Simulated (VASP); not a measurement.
# ScIn3 in VASP: a series of runs

Runs on ScIn3. Level: PBEsol. Tasks: single point.

All numbers are computed with VASP 6.6.1; they aren't measurements. Logs are shortened: lines on timing, memory, paths and dates and some standing lists are left out, and cuts for length are marked.

## Step 1: The cell of the first run

It takes space group Pm-3m (No. 221, cubic). Conventional cell: a = 4.400 Å, b = 4.400 Å, c = 4.400 Å, α = 90.00°, β = 90.00°, γ = 90.00°. Within 4.1 Å of Sc (site symmetry m-3m) lie 12 In at 3.11 Å. Within 4.1 Å of In (site symmetry 4/mmm) lie 4 Sc at 3.11 Å and 8 In at 3.11 Å.

## Step 2: Single point, PBEsol (21.29 Å³/atom)

File INCAR:

```
SYSTEM = ScIn3
ALGO = Normal
EDIFF = 1E-7
ENCUT = 520
GGA = PS
ISIF = 2
ISMEAR = -1
LASPH = .True.
LCHARG = .False.
LREAL = .False.
LWAVE = .False.
NBANDS = 33
NELM = 60
PREC = Accurate
SIGMA = 0.08
```

File KPOINTS:

```
k-points
0
Gamma
  8 8 8
  0 0 0
```

File POSCAR:

```
ScIn3
1.0
    4.3997223406      0.0000000000      0.0000000000
    0.0000000000      4.3997223406      0.0000000000
    0.0000000000      0.0000000000      4.3997223406
Sc In
1 3
Direct
    0.0000000000      0.0000000000      0.0000000000
    0.0000000000      0.5000000000      0.5000000000
    0.5000000000      0.0000000000      0.5000000000
    0.5000000000      0.5000000000      0.0000000000
```

Potentials or basis: VASP PAW PBE potentials, release 64 (Sc_sv, In_d).

Run with:

```bash
$ cat potpaw_PBE.64/Sc_sv/POTCAR potpaw_PBE.64/In_d/POTCAR > POTCAR
$ mpirun -np 1 vasp_std > vasp.out
```

OUTCAR:

```text
SYSTEM = ScIn3
   EDIFF = 1E-7
   ENCUT = 520
   GGA = PS
   ISIF = 2
   ISMEAR = -1
   LASPH = .True.
   LREAL = .False.
   NELM = 60
   PREC = Accurate

 ion  position               nearest neighbor table
   1  0.000  0.000  0.000-   2 3.11   3 3.11   4 3.11   2 3.11   3 3.11   2 3.11   4 3.11   2 3.11
                             3 3.11   4 3.11   3 3.11   4 3.11
   2  0.000  0.500  0.500-   1 3.11   3 3.11   4 3.11   1 3.11   4 3.11   1 3.11   3 3.11   1 3.11
                             3 3.11   4 3.11   4 3.11   3 3.11
   3  0.500  0.000  0.500-   1 3.11   2 3.11   4 3.11   1 3.11   4 3.11   2 3.11   4 3.11   4 3.11
                             1 3.11   2 3.11   1 3.11   2 3.11
   4  0.500  0.500  0.000-   1 3.11   2 3.11   3 3.11   2 3.11   3 3.11   1 3.11   3 3.11   3 3.11
                             1 3.11   2 3.11   2 3.11   1 3.11

  LATTYP: Found a simple cubic cell.
 ALAT       =     4.3997223406

  Lattice vectors:

 A1 = (   4.3997223406,   0.0000000000,   0.0000000000)
 A2 = (   0.0000000000,   4.3997223406,   0.0000000000)
 A3 = (   0.0000000000,   0.0000000000,   4.3997223406)

Analysis of symmetry for initial positions (statically):
=====================================================================
 Subroutine PRICEL returns:
 Original cell was already a primitive cell.

 Routine SETGRP: Setting up the symmetry group for a
 simple cubic supercell.

 Subroutine GETGRP returns: Found 48 space group operations
 (whereof 48 operations were pure point group operations)
 out of a pool of 48 trial point group operations.

The static configuration has the point symmetry O_h .

Analysis of symmetry for dynamics (positions and initial velocities):
=====================================================================
 Subroutine PRICEL returns:
 Original cell was already a primitive cell.

 Routine SETGRP: Setting up the symmetry group for a
 simple cubic supercell.

 Subroutine GETGRP returns: Found 48 space group operations
 (whereof 48 operations were pure point group operations)
 out of a pool of 48 trial point group operations.

The dynamic configuration has the point symmetry O_h .

 Subroutine INISYM returns: Found 48 space group operations
 (whereof 48 operations are pure point group operations),
 and found     1 'primitive' translations

----------------------------------------------------------------------------------------

                                     Primitive cell

  volume of cell :      85.1679

  direct lattice vectors                    reciprocal lattice vectors
     4.399722341  0.000000000  0.000000000     0.227287070  0.000000000  0.000000000
     0.000000000  4.399722341  0.000000000     0.000000000  0.227287070  0.000000000
     0.000000000  0.000000000  4.399722341     0.000000000  0.000000000  0.227287070

  length of vectors
     4.399722341  4.399722341  4.399722341     0.227287070  0.227287070  0.227287070

  position of ions in fractional coordinates (direct lattice)
     0.000000000  0.000000000  0.000000000
     0.000000000  0.500000000  0.500000000
     0.500000000  0.000000000  0.500000000
     0.500000000  0.500000000  0.000000000

  ion indices of the primitive-cell ions
   primitive index   ion index
                 1           1
                 2           2
                 3           3
                 4           4

----------------------------------------------------------------------------------------

 KPOINTS: k-points

Automatic generation of k-mesh.
 Grid dimensions read from file:
 generate k-points for:    8    8    8

 Generating k-lattice:

  Cartesian coordinates                     Fractional coordinates (reciprocal lattice)
     0.028410884  0.000000000  0.000000000     0.125000000  0.000000000  0.000000000
     0.000000000  0.028410884  0.000000000     0.000000000  0.125000000  0.000000000
     0.000000000  0.000000000  0.028410884     0.000000000  0.000000000  0.125000000

  Length of vectors
     0.028410884  0.028410884  0.028410884

  Shift w.r.t. Gamma in fractional coordinates (k-lattice)
     0.000000000  0.000000000  0.000000000

 Subroutine IBZKPT returns following result:
 ===========================================

 Found     35 irreducible k-points:

 Following reciprocal coordinates:
            Coordinates               Weight
  0.000000  0.000000  0.000000      1.000000
  0.125000  0.000000  0.000000      6.000000
  0.250000  0.000000  0.000000      6.000000
  0.375000  0.000000  0.000000      6.000000
  0.500000  0.000000  0.000000      3.000000
  0.125000  0.125000  0.000000     12.000000
[... 16 lines left out ...]
  0.375000  0.375000  0.125000     24.000000
  0.500000  0.375000  0.125000     24.000000
 [... further k-points ...]
   k-points           NKPTS =     35   k-points in BZ     NKDIM =     35   number of bands    NBANDS=     33
   number of dos      NEDOS =    301   number of ions     NIONS =      4
   total plane-waves  NPLWV =  46656
[... 30 lines left out ...]
   ISMEAR =    -1;   SIGMA  =   0.08  broadening in eV -4-tet -1-fermi 0-gaus
   EFERMI_NEDOS =   21; number of points for ismear=-14 and -15
   IALGO  =     38    algorithm
   IMIX   =      4    mixing-type and parameters
     AMIX     =   0.40;   BMIX     =  1.00
     AMIX_MAG =   1.60;   BMIX_MAG =  1.00
  volume/ion in A,a.u.               =      21.29       143.69
  Fermi-wavevector in a.u.,A,eV,Ry     =   1.370796  2.590429 25.566466  1.879082
  Thomas-Fermi vector in A             =   2.496550
   LORBIT       =      0    0 simple, 1 ext, 2 COOP (PROOUT), +10 PAW based schemes
   GGA     = PS    functional components
   LHFCALC =     F    Hartree Fock is set to
   AEXX    =    0.0000 exact exchange contribution
   IVDW    =     0    specifies the selected vdW correction
   LEPSILON=     F    determine dielectric tensor
   LRPA    =     F    only Hartree local field effects (RPA)
 non-spin polarized calculation
  energy-cutoff  :      520.00
  volume of cell :       85.17
 maximum number of plane-waves:      2320
 NGX is ok and might be reduce to    36
   NGX = 17   NGY = 17   NGZ = 17

 number of electron      49.9999973 magnetization

 Free energy of the ion-electron system (eV)
  ---------------------------------------------------
  ext. energy  EPLUGINS =         0.00000000
  ---------------------------------------------------
  free energy    TOTEN  =       -17.03808566 eV

  energy without entropy =      -17.00210730  energy(sigma->0) =      -17.02009648

 E-fermi :   8.7201     XC(G=0): -11.2195

 val. band max:        8.7094669059   @ k =   0.3750   0.0000   0.0000
 cond. band min:       8.7407079319   @ k =   0.5000   0.2500   0.0000
 fundamental gap:      0.0312410260
 Fermi energy:         8.7200883650

 k-point     1 :       0.0000    0.0000    0.0000
  band No.  band energies     occupation
      1     -40.8344      2.00000
      2     -19.5911      2.00000
      3     -19.5911      2.00000
      4     -19.5911      2.00000
      5      -6.4387      2.00000
      6      -6.4045      2.00000
[... 25 lines left out ...]
     32      13.2856      0.00000
     33      13.2856      0.00000

 k-point     2 :       0.1250    0.0000    0.0000
  band No.  band energies     occupation
      1     -40.8344      2.00000
      2     -19.5931      2.00000
      3     -19.5911      2.00000
      4     -19.5911      2.00000
      5      -6.4149      2.00000
      6      -6.3981      2.00000
[... 25 lines left out ...]
     32      13.3741      0.00000
     33      13.3754      0.00000

 k-point     3 :       0.2500    0.0000    0.0000
  band No.  band energies     occupation
      1     -40.8342      2.00000
      2     -19.5982      2.00000
      3     -19.5914      2.00000
      4     -19.5914      2.00000
      5      -6.3818      2.00000
      6      -6.3504      2.00000
[... 25 lines left out ...]
     32      13.0315      0.00000
     33      13.3683      0.00000

 k-point     4 :       0.3750    0.0000    0.0000
  band No.  band energies     occupation
      1     -40.8341      2.00000
      2     -19.6033      2.00000
      3     -19.5916      2.00000
      4     -19.5916      2.00000
      5      -6.3643      2.00000
      6      -6.2692      2.00000
[... 673 lines left out ...]
     32      13.3954      0.00000
     33      13.8572      0.00000

 k-point    23 :       0.3750    0.3750    0.1250
  band No.  band energies     occupation
      1     -40.8337      2.00000
      2     -19.6017      2.00000
      3     -19.6009      2.00000
      4     -19.5933      2.00000
      5      -6.2474      2.00000
      6      -6.1892      2.00000
[... 25 lines left out ...]
     32      12.4477      0.00000
     33      14.3720      0.00000

 k-point    24 :       0.5000    0.3750    0.1250
  band No.  band energies     occupation
      1     -40.8337      2.00000
      2     -19.6029      2.00000
      3     -19.6010      2.00000
      4     -19.5933      2.00000
      5      -6.2118      2.00000
      6      -6.1757      2.00000
[... 25 lines left out ...]
     32      13.2470      0.00000
     33      13.3918      0.00000

 [... further k-points ...]
[... 5 lines left out ...]
  --------------------------------------------------------------------------------------
  -------------------------------------------------------------------------------------
  Total        1.3791822      1.3791822      1.3791822      0.0000000      0.0000000     -0.0000000
  in kB       25.9451638     25.9451638     25.9451638      0.0000000      0.0000000     -0.0000000
  external PRESSURE =      25.9451638 kB  Pullay stress =       0.0000000 kB

 VOLUME and BASIS-vectors are now :
 -----------------------------------------------------------------------------
  energy-cutoff  :      520.00
  volume of cell :       85.17
      direct lattice vectors                 reciprocal lattice vectors
     4.399722341  0.000000000  0.000000000     0.227287070  0.000000000  0.000000000
     0.000000000  4.399722341  0.000000000     0.000000000  0.227287070  0.000000000
     0.000000000  0.000000000  4.399722341     0.000000000  0.000000000  0.227287070

 POSITION                                       TOTAL-FORCE (eV/Angst)
 -----------------------------------------------------------------------------------
      0.00000      0.00000      0.00000         0.000000      0.000000      0.000000
      0.00000      2.19986      2.19986         0.000000      0.000000      0.000000
      2.19986      0.00000      2.19986         0.000000      0.000000      0.000000
      2.19986      2.19986      0.00000         0.000000      0.000000      0.000000
 -----------------------------------------------------------------------------------
    total drift:                                0.000000      0.000000      0.000000

  FREE ENERGIE OF THE ION-ELECTRON SYSTEM (eV)
  ---------------------------------------------------
  free  energy   TOTEN  =       -17.0380856627 eV

  energy  without entropy=      -17.0021073004  energy(sigma->0) =      -17.02009648
```

It took 39 s on 1 thread of Intel Xeon 6975P-C (Granite Rapids), shared host; peak memory 0.25 GiB.

What came out:

* Free energy: -17.0381 eV
* Pressure: 2.6 GPa
* Band gap on the k mesh: zero (bands 25 and 26 overlap by 3.37 eV)

Caveat: the PAW data sets were made with another functional, which shifts forces and pressure a little; spin-orbit coupling is left out, which moves the levels of the heavy elements.

## Step 3: Single point, PBEsol (21.96 Å³/atom)

This run uses another cell than the first one, of 21.96 Å³/atom.

File INCAR:

```
SYSTEM = ScIn3
ALGO = Normal ; EDIFF = 1E-6
ENCUT = 520 ; GGA = PS
ISIF = 2 ; ISMEAR = -1
LASPH = .True. ; LCHARG = .False.
LREAL = .False. ; LWAVE = .False.
NBANDS = 33 ; NELM = 60
PREC = Accurate ; SIGMA = 0.08
```

KPOINTS is that of step 2.

File POSCAR:

```
ScIn3
1.0
    4.4450835006      0.0000000000      0.0000000000
    0.0000000000      4.4450835006      0.0000000000
    0.0000000000      0.0000000000      4.4450835006
Sc In
1 3
Direct
    0.0000000000      0.0000000000      0.0000000000
    0.0000000000      0.5000000000      0.5000000000
    0.5000000000      0.0000000000      0.5000000000
    0.5000000000      0.5000000000      0.0000000000
```

Potentials or basis: VASP PAW PBE potentials, release 64 (Sc_sv, In_d).

Run with:

```bash
$ cat potpaw_PBE.64/Sc_sv/POTCAR potpaw_PBE.64/In_d/POTCAR > POTCAR
$ mpirun -np 1 vasp_std > vasp.out
```

It took 45 s on 1 thread of Intel Xeon 6975P-C (Granite Rapids), shared host; peak memory 0.25 GiB.

The run converged. Its results:

```yaml
Free_energy: -17.0638 eV
Pressure: 0.4 GPa
Band_gap_on_the_k_mesh: zero (bands 25 and 26 overlap by 3.27 eV)
```

Levels at points of the mesh, in eV from the Fermi level:
| k point | band 21 | band 22 | band 23 | band 24 | band 25 | band 26 | band 27 | band 28 | band 29 | band 30 |
| --- | --- | --- | --- | --- | --- | --- | --- | --- | --- | --- |
| (0.00, 0.00, 0.00) | -2.60 | -2.60 | -2.02 | -2.02 | -2.02 | 1.37 | 1.37 | 1.37 | 2.46 | 2.90 |
| (0.50, 0.00, 0.00) | -7.46 | -1.48 | -1.48 | -0.98 | -0.97 | 1.24 | 1.24 | 1.24 | 1.38 | 2.34 |
| (0.50, 0.50, 0.00) | -5.96 | -5.96 | -4.14 | -0.40 | -0.40 | 1.11 | 1.57 | 1.63 | 2.04 | 2.96 |
| (0.50, 0.50, 0.50) | -4.93 | -4.93 | -4.25 | -3.05 | -3.05 | -3.05 | 1.36 | 1.87 | 1.87 | 2.83 |

Caveat: the PAW data sets were made with another functional, which shifts forces and pressure a little; spin-orbit coupling is left out, which moves the levels of the heavy elements.

## Step 4: Single point, PBEsol (22.62 Å³/atom)

This run uses another cell than the first one, of 22.62 Å³/atom.

File INCAR:

```
PREC = Accurate ; ENCUT = 520
EDIFF = 1E-6 ; ISMEAR = -1
SIGMA = 0.08 ; LREAL = F
LASPH = T ; NELM = 80
ALGO = Normal ; ISIF = 2
LWAVE = F ; LCHARG = F
GGA = PS ; NBANDS = 33
```

File KPOINTS:

```
Automatic mesh
0
Gamma
  8 8 8
```

File POSCAR:

```
ScIn3
1.0
    4.4895372846      0.0000000000      0.0000000000
    0.0000000000      4.4895372846      0.0000000000
    0.0000000000      0.0000000000      4.4895372846
Sc In
1 3
Direct
    0.0000000000      0.0000000000      0.0000000000
    0.0000000000      0.5000000000      0.5000000000
    0.5000000000      0.0000000000      0.5000000000
    0.5000000000      0.5000000000      0.0000000000
```

Run with:

```bash
$ cat potpaw_PBE.64/Sc_sv/POTCAR potpaw_PBE.64/In_d/POTCAR > POTCAR
$ mpirun -np 1 vasp_std > vasp.out
```

Run time: 41 s. Hardware: 1 thread of Intel Xeon 6975P-C (Granite Rapids), shared host; peak memory 0.25 GiB.

The run converged. Its results:

* Free energy: -17.0557 eV
* Pressure: -1.5 GPa
* Band gap on the k mesh: zero (bands 25 and 26 overlap by 3.18 eV)

Levels at points of the mesh, in eV from the Fermi level:
```
           k point  band 22  band 23  band 24  band 25  band 26  band 27  band 28  band 29
(0.00, 0.00, 0.00)    -2.58    -1.93    -1.93    -1.93     1.34     1.34     1.34     2.40
(0.50, 0.00, 0.00)    -1.40    -1.40    -1.07    -0.90     1.21     1.23     1.23     1.35
(0.50, 0.50, 0.00)    -5.85    -4.02    -0.36    -0.36     1.10     1.53     1.60     2.03
(0.50, 0.50, 0.50)    -4.87    -4.08    -2.95    -2.95    -2.95     1.27     1.82     1.82
```

Caveat: the PAW data sets were made with another functional, which shifts forces and pressure a little; spin-orbit coupling is left out, which moves the levels of the heavy elements.

## Step 5: Single point, PBEsol (23.51 Å³/atom)

This run uses another cell than the first one, of 23.51 Å³/atom.

File INCAR:

```
ALGO = Normal
EDIFF = 1E-7
ENCUT = 520
GGA = PS
ISIF = 2
ISMEAR = -1
LASPH = True
LCHARG = False
LREAL = False
LWAVE = False
NBANDS = 33
NELM = 100
PREC = Accurate
SIGMA = 0.08
```

File KPOINTS:

```
k-points
0
Gamma
  8 8 8
```

File POSCAR:

```
ScIn3
1.0
    4.5474731880      0.0000000000      0.0000000000
    0.0000000000      4.5474731880      0.0000000000
    0.0000000000      0.0000000000      4.5474731880
Sc In
1 3
Direct
    0.0000000000      0.0000000000      0.0000000000
    0.0000000000      0.5000000000      0.5000000000
    0.5000000000      0.0000000000      0.5000000000
    0.5000000000      0.5000000000      0.0000000000
```

Run with:

```bash
$ cat potpaw_PBE.64/Sc_sv/POTCAR potpaw_PBE.64/In_d/POTCAR > POTCAR
$ mpirun -np 1 vasp_std > vasp.out
```

Wall time 43 s (1 thread of Intel Xeon 6975P-C (Granite Rapids), shared host); peak memory 0.25 GiB.

It converged, with:

- Free energy: -17.0008 eV
- Pressure: -3.6 GPa
- Band gap on the k mesh: zero (bands 25 and 26 overlap by 3.07 eV)

Levels at points of the mesh, in eV from the Fermi level:
| k point | band 23 | band 24 | band 25 | band 26 | band 27 | band 28 |
| --- | --- | --- | --- | --- | --- | --- |
| (0.00, 0.00, 0.00) | -1.82 | -1.82 | -1.82 | 1.29 | 1.29 | 1.29 |
| (0.50, 0.00, 0.00) | -1.30 | -1.18 | -0.82 | 1.16 | 1.21 | 1.21 |
| (0.50, 0.50, 0.00) | -3.86 | -0.31 | -0.31 | 1.10 | 1.47 | 1.54 |
| (0.50, 0.50, 0.50) | -3.87 | -2.82 | -2.82 | -2.82 | 1.16 | 1.75 |

Caveat: the cell stands under tension; the PAW data sets were made with another functional, which shifts forces and pressure a little; spin-orbit coupling is left out, which moves the levels of the heavy elements.

## Step 6: Single point, PBEsol (zz strain of -2 %)

File INCAR:

```
SYSTEM = ScIn3
ALGO = Normal ; EDIFF = 1E-6
ENCUT = 520 ; GGA = PS
ISIF = 2 ; ISMEAR = -1
LASPH = .True. ; LCHARG = .False.
LREAL = .False. ; LWAVE = .False.
NBANDS = 33 ; NELM = 100
PREC = Accurate ; SIGMA = 0.08
```

File KPOINTS:

```
k-points
0
Gamma
  8 8 8
  0 0 0
```

File POSCAR:

```
ScIn3
1.0
    4.4600000000      0.0000000000      0.0000000000
    0.0000000000      4.4600000000      0.0000000000
    0.0000000000      0.0000000000      4.3708000000
Sc In
1 3
Direct
    0.0000000000      0.0000000000      0.0000000000
    0.0000000000      0.5000000000      0.5000000000
    0.5000000000      0.0000000000      0.5000000000
    0.5000000000      0.5000000000      0.0000000000
```

Potentials or basis: VASP PAW PBE potentials, release 64 (Sc_sv, In_d).

Run with:

```bash
$ cat potpaw_PBE.64/Sc_sv/POTCAR potpaw_PBE.64/In_d/POTCAR > POTCAR
$ mpirun -np 1 vasp_std > vasp.out
```

It took 4.9 min on 1 thread of Oxide Virtual Turin-like, shared host; peak memory 0.29 GiB.

It converged, with:

- Free energy: -17.0547 eV
- Pressure: 1.1 GPa
- Band gap on the k mesh: zero (bands 25 and 26 overlap by 3.25 eV)

Stress tensor (GPa, compression positive):
```
0.68 0.00 0.00
0.00 0.68 0.00
0.00 0.00 1.94
```

Levels at points of the mesh, in eV from the Fermi level:
```
           k point  band 22  band 23  band 24  band 25  band 26  band 27  band 28  band 29
(0.00, 0.00, 0.00)    -2.48    -2.13    -2.13    -1.88     1.36     1.40     1.40     2.47
(0.50, 0.00, 0.00)    -1.58    -1.39    -0.96    -0.91     1.15     1.20     1.40     1.41
(0.50, 0.50, 0.00)    -6.05    -4.18    -0.34    -0.34     1.28     1.53     1.59     2.16
(0.00, 0.00, 0.50)    -1.54    -1.54    -1.04    -1.03     1.21     1.21     1.37     1.38
(0.50, 0.00, 0.50)    -5.93    -4.18    -0.47    -0.41     1.03     1.58     1.72     2.00
(0.50, 0.50, 0.50)    -4.93    -4.31    -3.11    -3.11    -3.04     1.39     1.86     1.94
```

Caveat: the cell differs from its parent crystal (zz strain of -2 %); the PAW data sets were made with another functional, which shifts forces and pressure a little; spin-orbit coupling is left out, which moves the levels of the heavy elements.

## Step 7: Summary

| cell | gap on the mesh (eV) | pressure (GPa) |
| --- | --- | --- |
| a = 4.400 Å, 4 atoms | none | 2.6 |
| a = 4.445 Å, 4 atoms | none | 0.4 |
| a = 4.490 Å, 4 atoms | none | -1.5 |
| a = 4.547 Å, 4 atoms | none | -3.6 |
| a = 4.460, b = 4.460, c = 4.371 Å, 4 atoms | none | 1.1 |

Alike in all rows: task single point; level PBEsol; potentials or basis VASP PAW PBE potentials, release 64 (Sc_sv, In_d); no spin polarisation; k mesh 8 × 8 × 8; cutoff (eV) 520; smearing fermi-dirac 0.08 eV.

Caveats: the PAW data sets were made with another functional, which shifts forces and pressure a little; spin-orbit coupling is left out, which moves the levels of the heavy elements; the cell stands under tension (at least some runs).

Absolute energies hang on the potentials; compare differences alone.

The gap in the log of VASP goes by the Fermi energy; the results here count the filled bands.